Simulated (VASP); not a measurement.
# Zr3Cd (Pm-3m) in VASP: single point with r2SCAN

Aim: the single point of Zr3Cd with r2SCAN.

Program: VASP 6.6.1. These are calculated values, not measurements. Logs are shortened: lines on timing, memory, paths and dates and some standing lists are left out, and cuts for length are marked.

**1. The cell of the first run**

The structure is cubic, space group Pm-3m (No. 221). The conventional cell has a = 4.455 Å, b = 4.455 Å, c = 4.455 Å, α = 90.00°, β = 90.00°, γ = 90.00°. Within 4.1 Å of Zr (site symmetry 4/mmm) lie 8 Zr at 3.15 Å and 4 Cd at 3.15 Å. Cd (site symmetry m-3m) has 12 Zr at 3.15 Å within 4.1 Å.

**2. Single point, r2SCAN**

Contents of POSCAR:

```
Zr3Cd
1.0
    4.4551730000      0.0000000000      0.0000000000
    0.0000000000      4.4551730000      0.0000000000
    0.0000000000      0.0000000000      4.4551730000
Zr Cd
3 1
Direct
    0.0000000000      0.5000000000      0.5000000000
    0.5000000000      0.0000000000      0.5000000000
    0.5000000000      0.5000000000      0.0000000000
    0.0000000000      0.0000000000      0.0000000000
```

Contents of INCAR.step1:

```
SYSTEM = Zr3Cd
PREC = Accurate ; ENCUT = 520
ISMEAR = 0 ; SIGMA = 0.1
LREAL = .False. ; LASPH = .True.
NELM = 100 ; NBANDS = 32
GGA = PE ; ALGO = Normal
EDIFF = 1E-4 ; LWAVE = .True.
LCHARG = .False.
```

Contents of INCAR.step2:

```
SYSTEM = Zr3Cd
PREC = Accurate ; ENCUT = 520
EDIFF = 1E-6 ; ISMEAR = 0
SIGMA = 0.1 ; LREAL = .False.
LASPH = .True. ; NELM = 100
ALGO = Normal ; ISIF = 2
LWAVE = .False. ; LCHARG = .False.
METAGGA = R2SCAN ; LMIXTAU = .True.
NBANDS = 32 ; ISTART = 1
```

Contents of KPOINTS:

```
Automatic mesh
0
Gamma
  5 5 5
  0 0 0
```

Potentials or basis: VASP PAW PBE potentials, release 64 (Zr_sv, Cd).

Command:

```console
$ cat potpaw_PBE.64/Zr_sv/POTCAR potpaw_PBE.64/Cd/POTCAR > POTCAR
$ cp INCAR.step1 INCAR
$ mpirun -np 1 vasp_std > vasp.out
$ cp INCAR.step2 INCAR
$ mpirun -np 1 vasp_std > vasp.out
```

OUTCAR:

```text
SYSTEM = Zr3Cd
   PREC = Accurate
   ENCUT = 520
   EDIFF = 1E-6
   ISMEAR = 0
   LREAL = .False.
   LASPH = .True.
   NELM = 100
   ISIF = 2
   METAGGA = R2SCAN
   ISTART = 1

 ion  position               nearest neighbor table
   1  0.000  0.500  0.500-   2 3.15   3 3.15   4 3.15   3 3.15   4 3.15   2 3.15   4 3.15   4 3.15
                             2 3.15   3 3.15   3 3.15   2 3.15
   2  0.500  0.000  0.500-   1 3.15   3 3.15   4 3.15   3 3.15   4 3.15   1 3.15   3 3.15   3 3.15
                             1 3.15   4 3.15   4 3.15   1 3.15
   3  0.500  0.500  0.000-   1 3.15   2 3.15   4 3.15   1 3.15   2 3.15   2 3.15   4 3.15   2 3.15
                             1 3.15   4 3.15   1 3.15   4 3.15
   4  0.000  0.000  0.000-   1 3.15   2 3.15   3 3.15   1 3.15   2 3.15   1 3.15   3 3.15   1 3.15
                             2 3.15   3 3.15   2 3.15   3 3.15

  LATTYP: Found a simple cubic cell.
 ALAT       =     4.4551730000

  Lattice vectors:

 A1 = (   4.4551730000,   0.0000000000,   0.0000000000)
 A2 = (   0.0000000000,   4.4551730000,   0.0000000000)
 A3 = (   0.0000000000,   0.0000000000,   4.4551730000)

Analysis of symmetry for initial positions (statically):
=====================================================================
 Subroutine PRICEL returns:
 Original cell was already a primitive cell.

 Routine SETGRP: Setting up the symmetry group for a
 simple cubic supercell.

 Subroutine GETGRP returns: Found 48 space group operations
 (whereof 48 operations were pure point group operations)
 out of a pool of 48 trial point group operations.

The static configuration has the point symmetry O_h .

Analysis of symmetry for dynamics (positions and initial velocities):
=====================================================================
 Subroutine PRICEL returns:
 Original cell was already a primitive cell.

 Routine SETGRP: Setting up the symmetry group for a
 simple cubic supercell.

 Subroutine GETGRP returns: Found 48 space group operations
 (whereof 48 operations were pure point group operations)
 out of a pool of 48 trial point group operations.

The dynamic configuration has the point symmetry O_h .

 Subroutine INISYM returns: Found 48 space group operations
 (whereof 48 operations are pure point group operations),
 and found     1 'primitive' translations

----------------------------------------------------------------------------------------

                                     Primitive cell

  volume of cell :      88.4288

  direct lattice vectors                    reciprocal lattice vectors
     4.455173000  0.000000000  0.000000000     0.224458175  0.000000000  0.000000000
     0.000000000  4.455173000  0.000000000     0.000000000  0.224458175  0.000000000
     0.000000000  0.000000000  4.455173000     0.000000000  0.000000000  0.224458175

  length of vectors
     4.455173000  4.455173000  4.455173000     0.224458175  0.224458175  0.224458175

  position of ions in fractional coordinates (direct lattice)
     0.000000000  0.500000000  0.500000000
     0.500000000  0.000000000  0.500000000
     0.500000000  0.500000000  0.000000000
     0.000000000  0.000000000  0.000000000

  ion indices of the primitive-cell ions
   primitive index   ion index
                 1           1
                 2           2
                 3           3
                 4           4

----------------------------------------------------------------------------------------

 KPOINTS: Automatic mesh

Automatic generation of k-mesh.
 Grid dimensions read from file:
 generate k-points for:    5    5    5

 Generating k-lattice:

  Cartesian coordinates                     Fractional coordinates (reciprocal lattice)
     0.044891635  0.000000000  0.000000000     0.200000000  0.000000000  0.000000000
     0.000000000  0.044891635  0.000000000     0.000000000  0.200000000  0.000000000
     0.000000000  0.000000000  0.044891635     0.000000000  0.000000000  0.200000000

  Length of vectors
     0.044891635  0.044891635  0.044891635

  Shift w.r.t. Gamma in fractional coordinates (k-lattice)
     0.000000000  0.000000000  0.000000000

 Subroutine IBZKPT returns following result:
 ===========================================

 Found     10 irreducible k-points:

 Following reciprocal coordinates:
            Coordinates               Weight
  0.000000  0.000000  0.000000      1.000000
  0.200000  0.000000  0.000000      6.000000
  0.400000  0.000000  0.000000      6.000000
  0.200000  0.200000  0.000000     12.000000
  0.400000  0.200000  0.000000     24.000000
  0.400000  0.400000  0.000000     12.000000
  0.200000  0.200000  0.200000      8.000000
  0.400000  0.200000  0.200000     24.000000
  0.400000  0.400000  0.200000     24.000000
  0.400000  0.400000  0.400000      8.000000
   k-points           NKPTS =     10   k-points in BZ     NKDIM =     10   number of bands    NBANDS=     32
   number of dos      NEDOS =    301   number of ions     NIONS =      4
   total plane-waves  NPLWV =  46656
   dimension x,y,z NGX =    36 NGY =   36 NGZ =   36
   dimension x,y,z NGXF=    72 NGYF=   72 NGZF=   72
   ions per type =               3   1
   NGX,Y,Z   is equivalent  to a cutoff of  13.43, 13.43, 13.43 a.u.
   NGXF,Y,Z  is equivalent  to a cutoff of  26.87, 26.87, 26.87 a.u.
 SYSTEM =  Zr3Cd
   PREC   = accura    normal or accurate (medium, high low for compatibility)
   ISTART =      1    job   : 0-new  1-cont  2-samecut
   ICHARG =      0    charge: 1-file 2-atom 10-const
   ISPIN  =      1    spin polarized calculation?
   LNONCOLLINEAR =      F non collinear calculations
   LSORBIT =      F    spin-orbit coupling
   LASPH  =      T    aspherical Exc in radial PAW
   ENCUT  =  520.0 eV  38.22 Ry    6.18 a.u.   8.28  8.28  8.28*2*pi/ulx,y,z
   NELM   =    100;   NELMIN=  2; NELMDL=  0     # of ELM steps
   EDIFF  = 0.1E-05   stopping-criterion for ELM
   LREAL  =      F    real-space projection
   EDIFFG = 0.1E-04   stopping-criterion for IOM
   NSW    =      0    number of steps for IOM
   IBRION =     -1    ionic relax: 0-MD 1-quasi-New 2-CG
   NFREE  =      0    steps in history (QN), initial steepest desc. (CG)
   ISIF   =      2    stress and relaxation
   ISYM   =      2    0-nonsym 1-usesym 2-fastsym
   POTIM  = 0.5000    time-step for ionic-motion
   TEBEG  =    0.0;   TEEND  =   0.0 temperature during run
   PSTRESS=    0.0 pullay stress
   NELECT =      48.0000    total number of electrons
   NUPDOWN=      -1.0000    fix difference up-down
   EMIN   =  10.00;   EMAX   =-10.00  energy-range for DOS
   EFERMI =   0.00;   METHOD = LEGACY
   ISMEAR =     0;   SIGMA  =   0.10  broadening in eV -4-tet -1-fermi 0-gaus
   EFERMI_NEDOS =   21; number of points for ismear=-14 and -15
   IALGO  =     38    algorithm
   IMIX   =      4    mixing-type and parameters
     AMIX     =   0.40;   BMIX     =  1.00
     AMIX_MAG =   1.60;   BMIX_MAG =  1.00
  volume/ion in A,a.u.               =      22.11       149.19
  Fermi-wavevector in a.u.,A,eV,Ry     =   1.335439  2.523613 24.264588  1.783397
  Thomas-Fermi vector in A             =   2.464143
   LORBIT       =      0    0 simple, 1 ext, 2 COOP (PROOUT), +10 PAW based schemes
   METAGGA = R2SCAN    functional components
   LHFCALC =     F    Hartree Fock is set to
   AEXX    =    0.0000 exact exchange contribution
   IVDW    =     0    specifies the selected vdW correction
   LEPSILON=     F    determine dielectric tensor
   LRPA    =     F    only Hartree local field effects (RPA)
 non-spin polarized calculation
 Gauss-broadening in eV      SIGMA  =   0.10
  energy-cutoff  :      520.00
  volume of cell :       88.43
 maximum number of plane-waves:      2396
 NGX is ok and might be reduce to    36
   NGX = 17   NGY = 17   NGZ = 17

 number of electron      48.0000009 magnetization

 Free energy of the ion-electron system (eV)
  ---------------------------------------------------
  ext. energy  EPLUGINS =         0.00000000
  ---------------------------------------------------
  free energy    TOTEN  =       -88.72438044 eV

  energy without entropy =      -88.70828054  energy(sigma->0) =      -88.71633049

 E-fermi :   7.5325     XC(G=0): -12.1639

 val. band max:        7.5176130852   @ k =   0.4000   0.4000   0.0000
 cond. band min:       7.6352668792   @ k =   0.4000   0.4000   0.2000
 fundamental gap:      0.1176537940
 Fermi energy:         7.5324576827

 k-point     1 :       0.0000    0.0000    0.0000
  band No.  band energies     occupation
      1     -42.7837      2.00000
      2     -42.5982      2.00000
      3     -42.5982      2.00000
      4     -20.4467      2.00000
      5     -20.4467      2.00000
      6     -20.4467      2.00000
[... 24 lines left out ...]
     31      12.2880      0.00000
     32      12.2880      0.00000

 k-point     2 :       0.2000    0.0000    0.0000
  band No.  band energies     occupation
      1     -42.7682      2.00000
      2     -42.6138      2.00000
      3     -42.5980      2.00000
      4     -20.4054      2.00000
      5     -20.4054      2.00000
      6     -20.3838      2.00000
[... 24 lines left out ...]
     31      11.4871      0.00000
     32      12.2129      0.00000

 k-point     3 :       0.4000    0.0000    0.0000
  band No.  band energies     occupation
      1     -42.7321      2.00000
      2     -42.6500      2.00000
      3     -42.5977      2.00000
      4     -20.3182      2.00000
      5     -20.3182      2.00000
      6     -20.2168      2.00000
[... 24 lines left out ...]
     31      10.5229      0.00000
     32      10.9569      0.00000

 k-point     4 :       0.2000    0.2000    0.0000
  band No.  band energies     occupation
      1     -42.7539      2.00000
      2     -42.6195      2.00000
      3     -42.6064      2.00000
      4     -20.4319      2.00000
      5     -20.3628      2.00000
      6     -20.2781      2.00000
[... 164 lines left out ...]
     31      10.8612      0.00000
     32      11.4239      0.00000

 k-point     9 :       0.4000    0.4000    0.2000
  band No.  band energies     occupation
      1     -42.6844      2.00000
      2     -42.6534      2.00000
      3     -42.6401      2.00000
      4     -20.5067      2.00000
      5     -20.3712      2.00000
      6     -20.2533      2.00000
[... 24 lines left out ...]
     31      10.8311      0.00000
     32      11.2487      0.00000

 k-point    10 :       0.4000    0.4000    0.4000
  band No.  band energies     occupation
      1     -42.6708      2.00000
      2     -42.6530      2.00000
      3     -42.6530      2.00000
      4     -20.6344      2.00000
      5     -20.3743      2.00000
      6     -20.3681      2.00000
[... 24 lines left out ...]
     31      10.9096      0.00000
     32      11.3087      0.00000

------------------------ aborting loop because EDIFF is reached ----------------------------------------

  FORCE on cell =-STRESS in cart. coord.  units (eV):
  Direction    XX          YY          ZZ          XY          YZ          ZX
  --------------------------------------------------------------------------------------
  -------------------------------------------------------------------------------------
  Total       -0.1728760     -0.1728760     -0.1728760     -0.0000000     -0.0000000      0.0000000
  in kB       -3.1322147     -3.1322147     -3.1322147     -0.0000000     -0.0000000      0.0000000
  external PRESSURE =      -3.1322147 kB  Pullay stress =       0.0000000 kB

 VOLUME and BASIS-vectors are now :
 -----------------------------------------------------------------------------
  energy-cutoff  :      520.00
  volume of cell :       88.43
      direct lattice vectors                 reciprocal lattice vectors
     4.455173000  0.000000000  0.000000000     0.224458175  0.000000000  0.000000000
     0.000000000  4.455173000  0.000000000     0.000000000  0.224458175  0.000000000
     0.000000000  0.000000000  4.455173000     0.000000000  0.000000000  0.224458175

 POSITION                                       TOTAL-FORCE (eV/Angst)
 -----------------------------------------------------------------------------------
      0.00000      2.22759      2.22759         0.000000      0.000000      0.000000
      2.22759      0.00000      2.22759         0.000000      0.000000      0.000000
      2.22759      2.22759      0.00000         0.000000      0.000000      0.000000
      0.00000      0.00000      0.00000         0.000000      0.000000      0.000000
 -----------------------------------------------------------------------------------
    total drift:                                0.000000      0.000000      0.000000

  FREE ENERGIE OF THE ION-ELECTRON SYSTEM (eV)
  ---------------------------------------------------
  free  energy   TOTEN  =       -88.7243804380 eV

  energy  without entropy=      -88.7082805434  energy(sigma->0) =      -88.71633049
```

Wall time 2.3 min (1 thread of AMD EPYC 7R43 (Zen 3), shared host); peak memory 0.19 GiB.

Results:

| Item | Value |
| --- | --- |
| Free energy | -88.7244 eV |
| Pressure | -0.3 GPa |
| Band gap on the k mesh | zero (band 24 reaches 7.75 eV, above the bottom of band 25 at 7.52 eV) |

Caveat: the PAW data sets were made with another functional, which shifts forces and pressure a little.
